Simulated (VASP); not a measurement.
# MnAu2 (I4/mmm) in VASP: a series of runs, part 2 of 2

VASP 6.6.1.

### 3 Single point, PBEsol, collinear spin, ferromagnetic start

This run uses another cell than the first one, of 16.20 Å³/atom.

INCAR reads:

```
SYSTEM = MnAu2
PREC = Accurate ; ENCUT = 520
EDIFF = 1E-6 ; ISMEAR = -1
SIGMA = 0.05 ; LREAL = .False.
LASPH = .True. ; NELM = 150
ALGO = Fast ; ISIF = 2
LWAVE = .False. ; LCHARG = .True.
ISPIN = 2 ; MAGMOM = 0 0 4
LORBIT = 11 ; LMAXMIX = 4
GGA = PS ; LELF = .True.
LVHAR = .True. ; NBANDS = 28
```

KPOINTS reads:

```
regular mesh
0
Gamma
  11 11 11
  0 0 0
```

POSCAR reads:

```
MnAu2
1.0
   -1.6815000000      1.6815000000      4.2960000000
    1.6815000000     -1.6815000000      4.2960000000
    1.6815000000      1.6815000000     -4.2960000000
Au Mn
2 1
Direct
    0.6500000000      0.6500000000      0.0000000000
    0.3500000000      0.3500000000      0.0000000000
    0.0000000000      0.0000000000      0.0000000000
```

Potentials or basis: VASP PAW PBE potentials, release 64 (Au, Mn_pv).

On the command line:

```
> cat potpaw_PBE.64/Au/POTCAR potpaw_PBE.64/Mn_pv/POTCAR > POTCAR
> mpirun -np 1 vasp_std > vasp.out
```

OUTCAR:

```text
SYSTEM = MnAu2
   PREC = Accurate
   ENCUT = 520
   EDIFF = 1E-6
   ISMEAR = -1
   LREAL = .False.
   LASPH = .True.
   NELM = 150
   ISIF = 2
   ISPIN = 2
   LORBIT = 11
   GGA = PS

 ion  position               nearest neighbor table
   1  0.650  0.650  0.000-   2 2.58   3 2.70   3 2.70   3 2.70   3 2.70   2 2.93   2 2.93   2 2.93
                             2 2.93   3 3.01
   2  0.350  0.350  0.000-   1 2.58   3 2.70   3 2.70   3 2.70   3 2.70   1 2.93   1 2.93   1 2.93
                             1 2.93   3 3.01
   3  0.000  0.000  0.000-   1 2.70   1 2.70   1 2.70   2 2.70   1 2.70   2 2.70   2 2.70   2 2.70
                             1 3.01   2 3.01

  LATTYP: Found a body centered tetragonal cell.
 ALAT       =     3.3630000000
 C/A-ratio  =     2.5548617306

  Lattice vectors:

 A1 = (  -1.6815000000,   1.6815000000,   4.2960000000)
 A2 = (   1.6815000000,  -1.6815000000,   4.2960000000)
 A3 = (   1.6815000000,   1.6815000000,  -4.2960000000)

Analysis of symmetry for initial positions (statically):
[... 1691 lines left out ...]
 [... further k-points ...]

------------------------ aborting loop because EDIFF is reached ----------------------------------------

  FORCE on cell =-STRESS in cart. coord.  units (eV):
  Direction    XX          YY          ZZ          XY          YZ          ZX
  --------------------------------------------------------------------------------------
  -------------------------------------------------------------------------------------
  Total       -0.5759341     -0.5759341      2.1716589      0.0000000     -0.0000000      0.0000000
  in kB      -18.9917682    -18.9917682     71.6117337      0.0000000     -0.0000000      0.0000000
  external PRESSURE =      11.2093991 kB  Pullay stress =       0.0000000 kB

 VOLUME and BASIS-vectors are now :
 -----------------------------------------------------------------------------
  energy-cutoff  :      520.00
  volume of cell :       48.59
      direct lattice vectors                 reciprocal lattice vectors
    -1.681500000  1.681500000  4.296000000     0.000000000  0.297353553  0.116387337
     1.681500000 -1.681500000  4.296000000     0.297353553  0.000000000  0.116387337
     1.681500000  1.681500000 -4.296000000     0.297353553  0.297353553  0.000000000

 POSITION                                       TOTAL-FORCE (eV/Angst)
 -----------------------------------------------------------------------------------
      0.00000      0.00000      5.58480         0.000000      0.000000      1.975751
      0.00000      0.00000      3.00720        -0.000000     -0.000000     -1.975751
      0.00000      0.00000      0.00000        -0.000000     -0.000000      0.000000
 -----------------------------------------------------------------------------------
    total drift:                                0.000000      0.000000      0.000000

  FREE ENERGIE OF THE ION-ELECTRON SYSTEM (eV)
  ---------------------------------------------------
  free  energy   TOTEN  =       -17.5598944843 eV

  energy  without entropy=      -17.5508350060  energy(sigma->0) =      -17.55536475

 total charge

# of ion       s       p       d       tot
------------------------------------------
    1        0.639   0.418   8.686   9.742
    2        0.639   0.418   8.686   9.742
    3        0.278   6.230   4.967  11.475
--------------------------------------------------
tot          1.555   7.066  22.339  30.960

 magnetization (x)

# of ion       s       p       d       tot
------------------------------------------
    1       -0.033  -0.023   0.107   0.051
    2       -0.033  -0.023   0.107   0.051
    3        0.026   0.018   3.749   3.793
--------------------------------------------------
tot         -0.041  -0.028   3.964   3.894
```

stdout:

```text
POSCAR found type information on POSCAR AuMn
 POSCAR found :  2 types and       3 ions
 scaLAPACK will be used
 -----------------------------------------------------------------------------
|                                                                             |
|                                                                             |
|     You enforced a specific xc type in the INCAR file but a different       |
|     I HOPE YOU KNOW WHAT YOU ARE DOING!                                     |
|                                                                             |
 -----------------------------------------------------------------------------

 LDA part: xc-table for (Slater+PW92), standard interpolation
 POSCAR, INCAR and KPOINTS ok, starting setup
 FFT: planning ... GRIDC
 FFT: planning ... GRID_SOFT
 FFT: planning ... GRID
 WAVECAR not read
 entering main loop
```

Run time: 16 min. Hardware: 1 thread of Intel Xeon 8259CL, shared host; peak memory 0.47 GiB.

What came out:

| Quantity | Value |
| --- | --- |
| Free energy | -17.5599 eV |
| Pressure | 1.1 GPa |
| Largest force | 1.976 eV/Å |
| Net moment | 4.01 μB per cell |
| Site moments | Au +0.05; Mn +3.79 μB |
| Valence electrons inside the program's atomic spheres | Au 9.74; Mn 11.47 |

Forces in eV/Å, atoms in the order of the input:
```
Au   0.000  0.000  1.976
Au   0.000  0.000 -1.976
Mn   0.000  0.000  0.000
```

Caveat: the PAW data sets were made with another functional, which shifts forces and pressure a little; spin-orbit coupling is left out, which moves the levels of the heavy elements.

### 4 Single point, PBEsol, collinear spin, ferromagnetic start (15.87 Å³/atom)

This run uses another cell than the first one, of 15.87 Å³/atom.

INCAR reads:

```
SYSTEM = MnAu2
ALGO = Normal
EDIFF = 1E-6
ENCUT = 520
GGA = PS
ISIF = 2
ISMEAR = -1
ISPIN = 2
LASPH = .True.
LCHARG = .False.
LMAXMIX = 4
LORBIT = 11
LREAL = .False.
LWAVE = .False.
MAGMOM = 0 0 4
NBANDS = 28
NELM = 150
PREC = Accurate
SIGMA = 0.05
```

KPOINTS reads:

```
k-points
0
Gamma
  11 11 11
  0 0 0
```

POSCAR reads:

```
MnAu2
1.0
   -1.6702144251      1.6702144251      4.2671669165
    1.6702144251     -1.6702144251      4.2671669165
    1.6702144251      1.6702144251     -4.2671669165
Au Mn
2 1
Direct
    0.6500000000      0.6500000000      0.0000000000
    0.3500000000      0.3500000000      0.0000000000
    0.0000000000      0.0000000000      0.0000000000
```

On the command line:

```
> cat potpaw_PBE.64/Au/POTCAR potpaw_PBE.64/Mn_pv/POTCAR > POTCAR
> mpirun -np 1 vasp_std > vasp.out
```

It took 5 min on 1 thread of Intel Xeon Platinum 8259CL at 2.50GHz (Skylake/Cascade Lake), shared host; peak memory 0.42 GiB.

The run converged. Its results:

| Property | Result |
| --- | --- |
| Free energy | -17.5431 eV |
| Pressure | 4.2 GPa |
| Largest force | 2.171 eV/Å |
| Net moment | 3.97 μB per cell |
| Site moments | Au +0.05; Mn +3.76 μB |
| Valence electrons inside the program's atomic spheres | Au 9.77; Mn 11.50 |

Forces in eV/Å, atoms in the order of the input:
```
Au   0.000  0.000  2.171
Au   0.000  0.000 -2.171
Mn   0.000  0.000  0.000
```

Stress tensor (GPa, compression positive):
```
 0.80  0.00  0.00
 0.00  0.80  0.00
 0.00  0.00 10.97
```

Levels at points of the mesh, in eV from the Fermi level:
Spin up:
```
           k point  band 16  band 17  band 18  band 19  band 20  band 21  band 22  band 23
(0.00, 0.00, 0.00)    -2.49    -2.49    -1.93    -1.45     2.17     3.26     9.26     9.26
```
Spin down:
| k point | band 13 | band 14 | band 15 | band 16 | band 17 | band 18 |
| --- | --- | --- | --- | --- | --- | --- |
| (0.00, 0.00, 0.00) | -4.26 | -3.19 | -1.11 | 0.73 | 0.73 | 1.04 |

Caveat: the cell stands under pressure; the PAW data sets were made with another functional, which shifts forces and pressure a little; spin-orbit coupling is left out, which moves the levels of the heavy elements.

### 5 The runs side by side

```tsv
level	cell	cutoff (eV)	gap on the mesh (eV)	pressure (GPa)	moment (μB)	largest force (eV/Å)
r2SCAN	a = 4.844 Å, angles 139.9, 139.9, 57.9°, 3 atoms	550	none	15.8	4.13	2.50
PBEsol	a = 4.910 Å, angles 139.9, 139.9, 57.9°, 3 atoms	520	none	1.1	4.01	1.98
PBEsol	a = 4.877 Å, angles 139.9, 139.9, 57.9°, 3 atoms	520	none	4.2	3.97	2.17
```

Alike in all rows: task single point; potentials or basis VASP PAW PBE potentials, release 64 (Au, Mn_pv); spin collinear, ferromagnetic start; k mesh 11 × 11 × 11; smearing fermi-dirac 0.05 eV.

Caveats: the PAW data sets were made with another functional, which shifts forces and pressure a little; spin-orbit coupling is left out, which moves the levels of the heavy elements; the cell stands under pressure (at least some runs).

Absolute energies hang on the potentials; compare differences alone.
